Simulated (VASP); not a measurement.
# Vibrations of TiSb2 at several levels of theory

Aim: the vibrations of TiSb2 at the zone centre, at several levels of theory. The starting structure is a measured crystal structure from the Crystallography Open Database.

Method: Kohn-Sham DFT with plane waves and PAW; LDA, PBEsol and PBE, in VASP 6.6.1.

### 1. The starting structure

The structure is tetragonal, space group I4/mcm (No. 140). Conventional cell: a = 6.653 Å, b = 6.653 Å, c = 5.807 Å, α = 90.00°, β = 90.00°, γ = 90.00°. Nearest to Sb lie 1 Sb at 2.85 Å and 4 Ti at 2.92 Å. Nearest to Ti lie 2 Ti at 2.90 Å and 8 Sb at 2.92 Å. Farther neighbours are not listed.

### 2. Modes with LDA

LDA, the lowest rung, knows the local density alone. The cell comes from a relaxation at this level, not shown (122.99 Å³).

File INCAR:

```
SYSTEM = TiSb2
PREC = Accurate
ENCUT = 450
EDIFF = 1E-08
NELM = 100
ISMEAR = 1
SIGMA = 0.15
LREAL = .FALSE.
ALGO = Normal
GGA = CA
NBANDS = 28
LORBIT = 11
LWAVE = .FALSE.
LCHARG = .FALSE.
KPAR = 4
IBRION = 8
ISIF = 2
```

File POSCAR:

```
TiSb2
1.0
   -3.2921279790      3.2921279790      2.8369838616
    3.2921279790     -3.2921279790      2.8369838616
    3.2921279790      3.2921279790     -2.8369838616
Sb Ti
4 2
Direct
    0.8465908203      0.6534091797      0.5000000000
    0.3465908203      0.8465908203      0.1931816407
    0.1534091797      0.3465908203      0.5000000000
    0.6534091797      0.1534091797      0.8068183593
    0.7500000000      0.7500000000      0.0000000000
    0.2500000000      0.2500000000      0.0000000000
```

File KPOINTS:

```
Automatic mesh
0
Gamma
8 8 8
0 0 0
```

PAW data sets: Sb and Ti_sv (LDA family, release 64).

On the command line:

```bash
$ mpirun -np 4 vasp_std
```

The log of the run:

```text
[banner, memory and clock lines left out]
running    4 mpi-ranks, on    1 nodes
 distrk:  each k-point on    1 cores,    4 groups
 distr:  one band on    1 cores,    1 groups

 POSCAR found type information on POSCAR SbTi
 POSCAR found :  2 types and       6 ions
 LDA part: xc-table for (Slater(with rela. corr.)+CA(PZ))
 , standard interpolation
 POSCAR, INCAR and KPOINTS ok, starting setup
 FFT: planning ... GRIDC
 FFT: planning ... GRID_SOFT
 FFT: planning ... GRID
 WAVECAR not read
 entering main loop
       N       E                     dE             d eps       ncg     rms          rms(c)
DAV:   1     0.415367237935E+03    0.41537E+03   -0.17980E+04  3344   0.138E+03
DAV:   2     0.111706240036E+02   -0.40420E+03   -0.39525E+03  3584   0.402E+02
DAV:   3    -0.368796393199E+02   -0.48050E+02   -0.47154E+02  5448   0.123E+02
DAV:   4    -0.413016020661E+02   -0.44220E+01   -0.43963E+01  5192   0.324E+01
DAV:   5    -0.415635523045E+02   -0.26195E+00   -0.26186E+00  4772   0.644E+00    0.145E+01
DAV:   6    -0.405005216693E+02    0.10630E+01   -0.30844E+01  4756   0.345E+01    0.777E+00
DAV:   7    -0.394075799040E+02    0.10929E+01   -0.11129E+01  4616   0.201E+01    0.507E+00
DAV:   8    -0.392700929925E+02    0.13749E+00   -0.95045E-01  4204   0.684E+00    0.658E-01
DAV:   9    -0.392699607655E+02    0.13223E-03   -0.49838E-02  5004   0.171E+00    0.468E-01
DAV:  10    -0.392694069566E+02    0.55381E-03   -0.71271E-03  5088   0.773E-01    0.771E-02
DAV:  11    -0.392693585683E+02    0.48388E-04   -0.84469E-04  4508   0.235E-01    0.549E-02
DAV:  12    -0.392693529199E+02    0.56484E-05   -0.10958E-04  5016   0.634E-02    0.497E-03
DAV:  13    -0.392693530954E+02   -0.17554E-06   -0.30426E-06  4772   0.127E-02    0.267E-03
DAV:  14    -0.392693530754E+02    0.20028E-07   -0.20818E-07  4988   0.271E-03    0.939E-04
DAV:  15    -0.392693530680E+02    0.73919E-08   -0.33429E-08  3644   0.940E-04
   1 F= -.39269353E+02 E0= -.39270148E+02  d E =0.238572E-02
 Linear response reoptimize wavefunctions to high precision
DAV:   1    -0.392693530701E+02   -0.20264E-08   -0.74439E-09  3468   0.503E-04
DAV:   2    -0.392693530701E+02   -0.81855E-10   -0.63420E-10  2312   0.203E-04
 Linear response DOF=           4
 Linear response progress:
  Degree of freedom:   1/  4
       N       E                     dE             d eps       ncg     rms          rms(c)
RMM:   1    -0.339936383868E-01   -0.33994E-01   -0.11523E-02 16555   0.128E+00
RMM:   2    -0.297636724675E-01    0.42300E-02   -0.70562E-03 18251   0.334E-01    0.643E-02
RMM:   3    -0.298319606775E-01   -0.68288E-04   -0.13513E-03 20365   0.137E-01    0.386E-02
RMM:   4    -0.298587152998E-01   -0.26755E-04   -0.27770E-04 19235   0.736E-02    0.200E-02
RMM:   5    -0.298862041177E-01   -0.27489E-04   -0.95790E-05 20102   0.424E-02    0.545E-03
RMM:   6    -0.298881542117E-01   -0.19501E-05   -0.38487E-05 21993   0.209E-02    0.310E-03
RMM:   7    -0.298929725914E-01   -0.48184E-05   -0.12910E-05 22566   0.105E-02    0.106E-03
RMM:   8    -0.298934230801E-01   -0.45049E-06   -0.45747E-06 22907   0.571E-03    0.599E-04
RMM:   9    -0.298949319583E-01   -0.15089E-05   -0.17176E-06 22009   0.363E-03    0.256E-04
RMM:  10    -0.298954724577E-01   -0.54050E-06   -0.10691E-06 22720   0.224E-03    0.110E-04
RMM:  11    -0.298955899801E-01   -0.11752E-06   -0.55784E-07 22822   0.140E-03    0.629E-05
RMM:  12    -0.298957003096E-01   -0.11033E-06   -0.22762E-07 22906   0.908E-04    0.283E-05
RMM:  13    -0.298958376449E-01   -0.13734E-06   -0.12554E-07 22432   0.639E-04    0.218E-05
RMM:  14    -0.298958046146E-01    0.33030E-07   -0.71275E-08 22782   0.469E-04    0.171E-05
RMM:  15    -0.298957933073E-01    0.11307E-07   -0.55174E-08 22419   0.372E-04    0.126E-05
RMM:  16    -0.298958389304E-01   -0.45623E-07   -0.96731E-08 22726   0.309E-04    0.523E-06
RMM:  17    -0.298958149513E-01    0.23979E-07   -0.75717E-08 22423   0.268E-04    0.772E-06
RMM:  18    -0.298957955764E-01    0.19375E-07   -0.47744E-08 22226   0.243E-04    0.442E-06
RMM:  19    -0.298958337243E-01   -0.38148E-07   -0.71361E-08 21393   0.231E-04    0.560E-06
RMM:  20    -0.298958308569E-01    0.28674E-08   -0.30181E-08 21816   0.219E-04    0.167E-06
 first order change of Fermi-energy  -0.18242E-01
 force on displaced ion       1 direction 1 :  -8.794   0.312   0.000
 Linear response progress:
  Degree of freedom:   2/  4
       N       E                     dE             d eps       ncg     rms          rms(c)
RMM:   1    -0.324337713891E-01   -0.32434E-01   -0.45034E-03 16419   0.121E+00
RMM:   2    -0.297683217602E-01    0.26654E-02   -0.61663E-03 17605   0.306E-01    0.443E-02
RMM:   3    -0.299042017134E-01   -0.13588E-03   -0.11472E-03 20544   0.113E-01    0.259E-02
RMM:   4    -0.299962775728E-01   -0.92076E-04   -0.20171E-04 20403   0.560E-02    0.445E-03
RMM:   5    -0.299948180594E-01    0.14595E-05   -0.65564E-05 21688   0.254E-02    0.300E-03
RMM:   6    -0.300019722029E-01   -0.71541E-05   -0.16441E-05 22007   0.132E-02    0.963E-04
RMM:   7    -0.299996530071E-01    0.23192E-05   -0.59758E-06 22549   0.721E-03    0.381E-04
RMM:   9    -0.300010721653E-01   -0.36905E-06   -0.83431E-07 22457   0.245E-03    0.114E-04
RMM:  10    -0.300013649538E-01   -0.29279E-06   -0.48698E-07 22255   0.152E-03    0.487E-05
RMM:  11    -0.300013371810E-01    0.27773E-07   -0.91420E-08 22586   0.983E-04    0.305E-05
RMM:  12    -0.300014006781E-01   -0.63497E-07   -0.81769E-08 22365   0.671E-04    0.970E-06
RMM:  13    -0.300014084871E-01   -0.78090E-08   -0.81827E-08 22846   0.484E-04    0.979E-06
 first order change of Fermi-energy  -0.11332E-03
 force on displaced ion       1 direction 3 :   0.001  -0.001  -4.721
 Linear response progress:
  Degree of freedom:   3/  4
       N       E                     dE             d eps       ncg     rms          rms(c)
RMM:   1    -0.780863753746E+00   -0.78086E+00    0.75895E+00  8415   0.109E+02
RMM:   2    -0.720716643267E+00    0.60147E-01   -0.51377E-01 15835   0.497E+00    0.156E-01
RMM:   3    -0.720726582136E+00   -0.99389E-05   -0.26050E-02 17952   0.111E+00    0.677E-02
RMM:   4    -0.721583901546E+00   -0.85732E-03   -0.98776E-03 21493   0.484E-01    0.248E-02
RMM:   5    -0.722517880603E+00   -0.93398E-03   -0.32881E-03 21798   0.219E-01    0.175E-02
RMM:   6    -0.722833607505E+00   -0.31573E-03   -0.81128E-04 22216   0.106E-01    0.139E-02
RMM:   7    -0.722970548497E+00   -0.13694E-03   -0.24536E-04 21837   0.600E-02    0.125E-02
RMM:   8    -0.723446062052E+00   -0.47551E-03   -0.85446E-05 20321   0.428E-02    0.355E-03
RMM:   9    -0.723379497661E+00    0.66564E-04   -0.42411E-05 21932   0.240E-02    0.132E-03
RMM:  10    -0.723349235148E+00    0.30263E-04   -0.22819E-05 22006   0.155E-02    0.695E-04
RMM:  11    -0.723328018542E+00    0.21217E-04   -0.13709E-05 21750   0.103E-02    0.301E-04
RMM:  12    -0.723327005678E+00    0.10129E-05   -0.91081E-06 22028   0.757E-03    0.288E-04
RMM:  13    -0.723333992031E+00   -0.69864E-05   -0.68246E-06 21999   0.540E-03    0.184E-04
RMM:  14    -0.723334643887E+00   -0.65186E-06   -0.48888E-06 21974   0.419E-03    0.172E-04
[...]
RMM:  25    -0.723340557232E+00   -0.53708E-07   -0.84170E-07 22430   0.127E-03    0.222E-05
RMM:  26    -0.723340623020E+00   -0.65788E-07   -0.78721E-07 22607   0.121E-03    0.265E-05
RMM:  27    -0.723340617145E+00    0.58750E-08   -0.70155E-07 22597   0.116E-03    0.287E-05
RMM:  28    -0.723340629721E+00   -0.12576E-07   -0.66198E-07 22558   0.112E-03    0.322E-05
RMM:  29    -0.723340645528E+00   -0.15807E-07   -0.59286E-07 22137   0.109E-03    0.381E-05
RMM:  30    -0.723340642743E+00    0.27851E-08   -0.57375E-07 22741   0.105E-03    0.420E-05
RMM:  31    -0.723340658103E+00   -0.15360E-07   -0.44404E-07 22307   0.102E-03    0.406E-05
RMM:  32    -0.723340674443E+00   -0.16339E-07   -0.44900E-07 22400   0.990E-04    0.404E-05
 first order change of Fermi-energy  -0.44378E-03
 force on displaced ion       5 direction 1 : -10.402   0.000  -0.000
 Linear response progress:
  Degree of freedom:   4/  4
       N       E                     dE             d eps       ncg     rms          rms(c)
RMM:   1    -0.649160493355E+00   -0.64916E+00    0.23353E+01  4430   0.113E+02
RMM:   2    -0.595050011338E+00    0.54110E-01   -0.52347E-01  7748   0.469E+00    0.193E-01
RMM:   3    -0.594524798914E+00    0.52521E-03   -0.29522E-02  8726   0.113E+00    0.890E-02
RMM:   4    -0.596133322145E+00   -0.16085E-02   -0.17010E-02 10597   0.477E-01    0.360E-02
RMM:   5    -0.597065426673E+00   -0.93210E-03   -0.23337E-03 10583   0.184E-01    0.109E-02
RMM:   6    -0.597191248797E+00   -0.12582E-03   -0.99630E-04 10944   0.968E-02    0.114E-02
RMM:   7    -0.597320348443E+00   -0.12910E-03   -0.24886E-04 10712   0.530E-02    0.802E-03
RMM:   8    -0.597594230068E+00   -0.27388E-03   -0.87647E-05 10515   0.340E-02    0.195E-03
RMM:   9    -0.597576643966E+00    0.17586E-04   -0.38705E-05 10895   0.192E-02    0.968E-04
RMM:  10    -0.597557497261E+00    0.19147E-04   -0.19875E-05 11217   0.117E-02    0.579E-04
RMM:  11    -0.597544799689E+00    0.12698E-04   -0.10918E-05 10860   0.772E-03    0.470E-04
RMM:  12    -0.597548604513E+00   -0.38048E-05   -0.96377E-06 10602   0.567E-03    0.138E-04
RMM:  13    -0.597552462182E+00   -0.38577E-05   -0.87900E-06 11085   0.412E-03    0.122E-04
RMM:  14    -0.597552641283E+00   -0.17910E-06   -0.65822E-06 10782   0.326E-03    0.511E-05
RMM:  15    -0.597552437855E+00    0.20343E-06   -0.68222E-06 11072   0.264E-03    0.241E-05
RMM:  16    -0.597551822048E+00    0.61581E-06   -0.54214E-06 11171   0.225E-03    0.279E-05
RMM:  17    -0.597551993616E+00   -0.17157E-06   -0.64035E-06 10951   0.198E-03    0.222E-05
RMM:  18    -0.597552315409E+00   -0.32179E-06   -0.45068E-06 10666   0.179E-03    0.141E-05
RMM:  19    -0.597552384388E+00   -0.68979E-07   -0.50954E-06 10929   0.163E-03    0.224E-05
RMM:  20    -0.597552453862E+00   -0.69475E-07   -0.37674E-06 11198   0.151E-03    0.218E-05
RMM:  21    -0.597552671662E+00   -0.21780E-06   -0.45603E-06 11023   0.142E-03    0.431E-05
RMM:  22    -0.597552633152E+00    0.38510E-07   -0.33634E-06 10866   0.134E-03    0.320E-05
RMM:  23    -0.597552645212E+00   -0.12060E-07   -0.41126E-06 11357   0.127E-03    0.383E-05
RMM:  24    -0.597552721416E+00   -0.76204E-07   -0.29830E-06 11324   0.121E-03    0.383E-05
 first order change of Fermi-energy   0.17956E-03
 force on displaced ion       5 direction 3 :  -0.000  -0.000  -9.522
 Linear response finished
```

It took 23 min on 4 MPI ranks of AMD EPYC 7R43, shared host; peak memory 3.4 GiB; 1.5 h of CPU time.

Lines that name or quote the potential files are left out of all logs, and their timing lines are given in words.

[end of part 1 of 3]

[Lines on the potential files, build, host, timing and source positions are cut from VASP's logs without a mark.]

[Logs are printed without paths, hosts, clocks, repeated set-up lines and the standing remarks that a program may print on its own settings, such as how far it seeks lower states.]

[Hosts, paths, dates, database ids (printed as entryN), source tags and the programs' standing remarks are cut or masked in the printed files.]
